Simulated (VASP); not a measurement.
# LiNbO3 (R3c) in VASP: settings compared

LiNbO3 is run at these levels: HSE06+D3(BJ), HSE06; tasks: single point.

Everything below comes from runs of VASP 6.6.1. Logs are shortened: lines on timing, memory, paths and dates and some standing lists are left out, and cuts for length are marked.

## (1) The cell of the first run

Symmetry: R3c, No. 161, trigonal system. Conventional cell: a = 5.082 Å, b = 5.082 Å, c = 13.682 Å, α = 90.00°, β = 90.00°, γ = 120.00°. Li (site symmetry 3) has 6 O at 2.00 to 2.21 Å within 2.6 Å. Within 2.5 Å of Nb (site symmetry 3) lie 6 O at 1.88 to 2.11 Å. Within 2.5 Å of O (site symmetry 1) lie 2 Nb at 1.88 to 2.11 Å and 2 Li at 2.00 to 2.21 Å.

## (2) Single point, HSE06+D3(BJ) (10.20 Å³/atom)

Contents of POSCAR:

```
LiNbO3
1.0
    2.5409876244      1.4670398873      4.5605193684
   -2.5409876244      1.4670398873      4.5605193684
    0.0000000000     -2.9340797795      4.5605193668
Li Nb O
2 2 6
Direct
    0.7175276311      0.7175276311      0.7175276311
    0.2175276311      0.2175276311      0.2175276311
    1.0001210968      1.0001210968      1.0001210968
    0.5001210968      0.5001210968      0.5001210968
    0.2825219578      0.6308846001      0.8971297141
    0.6308846001      0.8971297141      0.2825219578
    0.8971297141      0.2825219578      0.6308846001
    0.3971297141      0.1308846001      0.7825219578
    0.7825219578      0.3971297141      0.1308846001
    0.1308846001      0.7825219578      0.3971297141
```

Contents of INCAR.step1:

```
PREC = Accurate
ENCUT = 520
EDIFF = 1E-5
ISMEAR = 0
SIGMA = 0.01
LREAL = False
LASPH = True
NELM = 100
ALGO = Normal
ISIF = 2
LWAVE = True
LCHARG = False
NBANDS = 45
GGA = PE
LUSENCCL = False
```

Contents of INCAR.step2:

```
PREC = Accurate
ENCUT = 520
EDIFF = 1E-6
ISMEAR = 0
SIGMA = 0.01
LREAL = False
LASPH = True
NELM = 100
ALGO = Normal
ISIF = 2
LWAVE = False
LCHARG = False
GGA = PE
LHFCALC = True
HFSCREEN = 0.2079
PRECFOCK = Fast
IVDW = 12
VDW_S6 = 1.0
VDW_S8 = 2.31
VDW_A1 = 0.383
VDW_A2 = 5.685
NBANDS = 45
ISTART = 1
LUSENCCL = False
```

Contents of KPOINTS:

```
Automatic mesh
0
Gamma
  3 3 3
```

Potentials or basis: VASP PAW PBE potentials, release 64 (Li_sv, Nb_sv, O).

The run is started by

```
cat potpaw_PBE.64/Li_sv/POTCAR potpaw_PBE.64/Nb_sv/POTCAR potpaw_PBE.64/O/POTCAR > POTCAR
cp INCAR.step1 INCAR
mpirun -np 1 vasp_std > vasp.out
cp INCAR.step2 INCAR
mpirun -np 1 vasp_std > vasp.out
```

OUTCAR:

```text
PREC = Accurate
   ENCUT = 520
   EDIFF = 1E-6
   ISMEAR = 0
   LREAL = False
   LASPH = True
   NELM = 100
   ISIF = 2
   GGA = PE
   LHFCALC = True
   HFSCREEN = 0.2079
   PRECFOCK = Fast
   IVDW = 12
   ISTART = 1
 IVDW          = 12

 ion  position               nearest neighbor table
   1  0.718  0.718  0.718-   9 2.00  10 2.00   8 2.00   6 2.21   5 2.21   7 2.21
   2  0.218  0.218  0.218-   7 2.00   5 2.00   6 2.00   8 2.21  10 2.21   9 2.21
   3  0.000  0.000  0.000-   7 1.88   6 1.88   5 1.88  10 2.11   8 2.11   9 2.11
   4  0.500  0.500  0.500-   9 1.88   8 1.88  10 1.88   5 2.11   6 2.11   7 2.11
   5  0.283  0.631  0.897-   3 1.88   2 2.00   4 2.11   1 2.21
   6  0.631  0.897  0.283-   3 1.88   2 2.00   4 2.11   1 2.21
   7  0.897  0.283  0.631-   3 1.88   2 2.00   4 2.11   1 2.21
   8  0.397  0.131  0.783-   4 1.88   1 2.00   3 2.11   2 2.21
   9  0.783  0.397  0.131-   4 1.88   1 2.00   3 2.11   2 2.21
  10  0.131  0.783  0.397-   4 1.88   1 2.00   3 2.11   2 2.21

  LATTYP: Found a trigonal (rhomboedric) cell.
 ALAT       =     5.4228369926
 COS(alpha) =     0.5608812359

  Lattice vectors:

 A1 = (   2.5409876244,   1.4670398873,   4.5605193684)
 A2 = (  -2.5409876244,   1.4670398873,   4.5605193684)
 A3 = (   0.0000000000,  -2.9340797795,   4.5605193668)

Analysis of symmetry for initial positions (statically):
=====================================================================
 Subroutine PRICEL returns:
 Original cell was already a primitive cell.

 Routine SETGRP: Setting up the symmetry group for a
 trigonal (rhombohedral) supercell.

 Subroutine GETGRP returns: Found  6 space group operations
 (whereof  3 operations were pure point group operations)
 out of a pool of 12 trial point group operations.

The static configuration has the point symmetry C_3 .
 The point group associated with its full space group is C_3v.

Analysis of symmetry for dynamics (positions and initial velocities):
=====================================================================
 Subroutine PRICEL returns:
 Original cell was already a primitive cell.

 Routine SETGRP: Setting up the symmetry group for a
 trigonal (rhombohedral) supercell.

 Subroutine GETGRP returns: Found  6 space group operations
 (whereof  3 operations were pure point group operations)
 out of a pool of 12 trial point group operations.

The dynamic configuration has the point symmetry C_3 .
 The point group associated with its full space group is C_3v.
[... 112 lines left out ...]
   EFERMI_NEDOS =   21; number of points for ismear=-14 and -15
   IALGO  =     38    algorithm
   IMIX   =      1    mixing-type and parameters
     AMIX     =   0.40;   BMIX     =  1.00
     AMIX_MAG =   1.60;   BMIX_MAG =  1.00
  volume/ion in A,a.u.               =      10.20        68.83
  Fermi-wavevector in a.u.,A,eV,Ry     =   1.430127  2.702547 27.827477  2.045262
  Thomas-Fermi vector in A             =   2.550006
   LORBIT       =      0    0 simple, 1 ext, 2 COOP (PROOUT), +10 PAW based schemes
   GGA     = PE    functional components
   LHFCALC =     T    Hartree Fock is set to
   PRECFOCK=fast      Normal, Fast or Accurate (Low or Medium for compatibility)
   ENCUT4O =  -1.0   cutoff for four orbital integrals eV
   NKREDX  =     1    reduce k-point grid by
   NKREDY  =     1    reduce k-point grid by
   NKREDZ  =     1    reduce k-point grid by
   AEXX    =    0.2500 exact exchange contribution
   HFSCREEN=    0.2079 screening length (either q_TF or 0.3 A-1)
   HFSCREENC=   0.2079 screening length for correlation (either q_TF or 0.3 A-1)
   ENCUTFOCK=  -1.0 apply spherical cutoff to Coloumb kernel
   IVDW    =    12    specifies the selected vdW correction
   LEPSILON=     F    determine dielectric tensor
   LRPA    =     F    only Hartree local field effects (RPA)
 non-spin polarized calculation
 Gauss-broadening in eV      SIGMA  =   0.01
  energy-cutoff  :      520.00
  volume of cell :      102.00
 maximum number of plane-waves:      2771
  NGX = 24; NGY = 24; NGZ = 24

 number of electron      68.0000008 magnetization

 Free energy of the ion-electron system (eV)
  ---------------------------------------------------
  ext. energy  EPLUGINS =         0.00000000
  ---------------------------------------------------
  free energy    TOTEN  =       -96.64145485 eV

  energy without entropy =      -96.64145485  energy(sigma->0) =      -96.64145485

 E-fermi :   2.8966     XC(G=0):  -9.0579

 val. band max:        2.7837539033   @ k =   0.0000   0.0000   0.0000
 cond. band min:       7.9038736344   @ k =  -0.3333   0.3333   0.0000
 fundamental gap:      5.1201197311
 Fermi energy:         2.8966006619

 k-point     1 :       0.0000    0.0000    0.0000
  band No.  band energies     occupation
      1     -54.6648      2.00000
      2     -54.6438      2.00000
      3     -41.9909      2.00000
      4     -41.9873      2.00000
      5     -29.6016      2.00000
      6     -29.6016      2.00000
[... 277 lines left out ...]
     44      13.9444      0.00000
     45      15.0690      0.00000

------------------------ aborting loop because EDIFF is reached ----------------------------------------

 Edisp (eV)   -2.75880

 E8    (eV) :    -1.7061

  FORCE on cell =-STRESS in cart. coord.  units (eV):
  Direction    XX          YY          ZZ          XY          YZ          ZX
  --------------------------------------------------------------------------------------
  -------------------------------------------------------------------------------------
  Total      -2.33571    -2.33571    -1.12557     0.00000    -0.00000     0.00000
  in kB     -36.68769   -36.68769   -17.67962     0.00000    -0.00000     0.00000
  external pressure =      -30.35 kB  Pullay stress =        0.00 kB

 VOLUME and BASIS-vectors are now :
 -----------------------------------------------------------------------------
  energy-cutoff  :      520.00
  volume of cell :      102.00
      direct lattice vectors                 reciprocal lattice vectors
     2.540987624  1.467039887  4.560519368     0.196773882  0.113607454  0.073091090
    -2.540987624  1.467039887  4.560519368    -0.196773882  0.113607454  0.073091090
     0.000000000 -2.934079780  4.560519367     0.000000000 -0.227214908  0.073091090

 POSITION                                       TOTAL-FORCE (eV/Angst)
 -----------------------------------------------------------------------------------
      0.00000     -0.00000      9.81690        -0.000000      0.000000     -0.000315
      0.00000     -0.00000      2.97612        -0.000000      0.000000     -0.000315
      0.00000     -0.00000      0.00166        -0.000000      0.000000     -0.136235
      0.00000     -0.00000      6.84244        -0.000000      0.000000     -0.136235
     -0.88519     -1.29225      8.25699        -0.283977      0.107893      0.045517
     -0.67653      1.41272      8.25699         0.235427      0.191984      0.045517
      1.56171     -0.12047      8.25699         0.048550     -0.299878      0.045517
      0.67653     -1.52136      5.97673        -0.235427      0.191984      0.045517
      0.97928      1.34657      5.97673        -0.048550     -0.299878      0.045517
     -1.65580      0.17479      5.97673         0.283977      0.107893      0.045517
 -----------------------------------------------------------------------------------
    total drift:                               -0.000008     -0.000042     -0.000023

  FREE ENERGIE OF THE ION-ELECTRON SYSTEM (eV)
  ---------------------------------------------------
  free  energy   TOTEN  =       -99.4002502082 eV

  energy  without entropy=      -99.4002502082  energy(sigma->0) =      -99.40025021
```

OUTCAR.step1:

```text
PREC = Accurate
   ENCUT = 520
   EDIFF = 1E-5
   ISMEAR = 0
   LREAL = False
[... 522 lines left out ...]
      1.56171     -0.12047      8.25699        -0.021515      0.101712     -0.028329
      0.67653     -1.52136      5.97673         0.077328     -0.069489     -0.028329
      0.97928      1.34657      5.97673         0.021515      0.101712     -0.028329
     -1.65580      0.17479      5.97673        -0.098843     -0.032223     -0.028329
 -----------------------------------------------------------------------------------
    total drift:                                0.000000     -0.000000     -0.001094

  FREE ENERGIE OF THE ION-ELECTRON SYSTEM (eV)
  ---------------------------------------------------
  free  energy   TOTEN  =       -79.8704131504 eV

  energy  without entropy=      -79.8704131504  energy(sigma->0) =      -79.87041315
```

Run time: 10 min. Hardware: 1 × NVIDIA H100 80GB with 1 thread of AMD EPYC 7R13 (Zen 3), shared host; peak memory 1.2 GiB.

What came out:

```yaml
Free_energy: -99.4003 eV
Largest_force: 0.307 eV/Å
Band_gap_on_the_k_mesh: 5.12 eV (least direct gap 5.17 eV)
Dispersion_energy_per_atom: -0.276 eV
```

Forces on the atoms (eV/Å):
```
Li   0.000  0.000  0.000
Li   0.000  0.000  0.000
Nb   0.000  0.000 -0.136
Nb   0.000  0.000 -0.136
O   -0.284  0.108  0.046
O    0.235  0.192  0.046
O    0.049 -0.300  0.046
O   -0.235  0.192  0.046
O   -0.049 -0.300  0.046
O    0.284  0.108  0.046
```

Caveat: the k points lie up to 0.50 Å⁻¹ apart; the cutoff is under 1.25 times the usual one of these potentials, so pressure, stress and relaxed cells hold a basis-set (Pulay) error; the PAW data sets were made with another functional, which shifts forces and pressure a little.

## (3) Single point, HSE06+D3(BJ)

This run uses another cell than the first one, of 10.63 Å³/atom.

Contents of POSCAR:

```
LiNbO3
1.0
    2.5758000000      1.4871388217      4.6230000005
   -2.5758000000      1.4871388217      4.6230000005
    0.0000000000     -2.9742776484      4.6229999989
Li Nb O
2 2 6
Direct
    0.7180669156      0.7180669156      0.7180669156
    0.2180669156      0.2180669156      0.2180669156
    0.9998111580      0.9998111580      0.9998111580
    0.4998111580      0.4998111580      0.4998111580
    0.2800920057      0.6392047340      0.8910101866
    0.6392047340      0.8910101866      0.2800920057
    0.8910101866      0.2800920057      0.6392047340
    0.3910101866      0.1392047340      0.7800920057
    0.7800920057      0.3910101866      0.1392047340
    0.1392047340      0.7800920057      0.3910101866
```

Contents of INCAR.step1:

```
SYSTEM = LiNbO3
ALGO     = Normal         ! electronic algorithm
EDIFF    = 1E-5           ! SCF threshold, eV
ENCUT    = 520            ! plane-wave cutoff, eV
GGA      = PE             ! functional
ISIF     = 2              ! what is computed and relaxed
ISMEAR   = 0              ! smearing method
LASPH    = .TRUE.         ! aspherical terms in the spheres
LREAL    = .FALSE.        ! projectors in reciprocal space
LUSENCCL = .FALSE.      
LWAVE    = .TRUE.         ! write WAVECAR
NBANDS   = 45             ! bands
NELM     = 80             ! most SCF steps
PREC     = Accurate       ! precision mode
SIGMA    = 0.01           ! smearing width, eV
```

Contents of INCAR.step2:

```
SYSTEM = LiNbO3
ALGO     = Normal         ! electronic algorithm
EDIFF    = 1E-6           ! SCF threshold, eV
ENCUT    = 520            ! plane-wave cutoff, eV
GGA      = PE             ! functional
HFSCREEN = 0.2079         ! screening, 1/A
ISIF     = 2              ! what is computed and relaxed
ISMEAR   = 0              ! smearing method
ISTART   = 1            
IVDW     = 12             ! dispersion correction
LASPH    = .TRUE.         ! aspherical terms in the spheres
LCHARG   = .TRUE.         ! write CHGCAR
LELF     = .TRUE.         ! ELF
LHFCALC  = .TRUE.         ! exact exchange
LREAL    = .FALSE.        ! projectors in reciprocal space
LUSENCCL = .FALSE.      
LVHAR    = .TRUE.       
LWAVE    = .FALSE.        ! write WAVECAR
NBANDS   = 45             ! bands
NELM     = 80             ! most SCF steps
PREC     = Accurate       ! precision mode
PRECFOCK = Fast         
SIGMA    = 0.01           ! smearing width, eV
VDW_A1   = 0.383        
VDW_A2   = 5.685        
VDW_S6   = 1.0          
VDW_S8   = 2.31
```

Contents of KPOINTS:

```
k-points
0
G
  3 3 3
  0 0 0
```

Potentials or basis: VASP PAW PBE potentials, release 64 (Li_sv, Nb_sv, O).

The run is started by

```
cat potpaw_PBE.64/Li_sv/POTCAR potpaw_PBE.64/Nb_sv/POTCAR potpaw_PBE.64/O/POTCAR > POTCAR
cp INCAR.step1 INCAR
mpirun -np 1 vasp_std > vasp.out
cp INCAR.step2 INCAR
mpirun -np 1 vasp_std > vasp.out
```

Wall time 9.5 min (1 × NVIDIA H100 80GB with 1 thread of AMD EPYC 7R13 (Zen 3), shared host); peak memory 1.2 GiB.

Results (log left out):

- Free energy: -99.3258 eV
- Largest force: 0.309 eV/Å
- Band gap on the k mesh: 5.07 eV
- Dispersion energy per atom: -0.265 eV

Forces in eV/Å, atoms in the order of the input:
```
Li   0.000  0.000  0.000
Li   0.000  0.000  0.000
Nb   0.000  0.000 -0.175
Nb   0.000  0.000 -0.175
O   -0.292  0.085  0.058
O    0.219  0.210  0.058
O    0.073 -0.295  0.058
O   -0.219  0.210  0.058
O   -0.073 -0.295  0.058
O    0.292  0.085  0.058
```

Levels at points of the mesh, in eV from the valence-band top:
```
           k point  band 30  band 31  band 32  band 33  band 34  band 35  band 36  band 37  band 38  band 39
(0.00, 0.00, 0.00)    -0.76    -0.70    -0.57     0.00     0.00     5.08     5.08     5.55     6.74     6.74
```

Caveat: the k points lie up to 0.49 Å⁻¹ apart; the cutoff is under 1.25 times the usual one of these potentials, so pressure, stress and relaxed cells hold a basis-set (Pulay) error; the PAW data sets were made with another functional, which shifts forces and pressure a little.

[end of part 1 of 2]
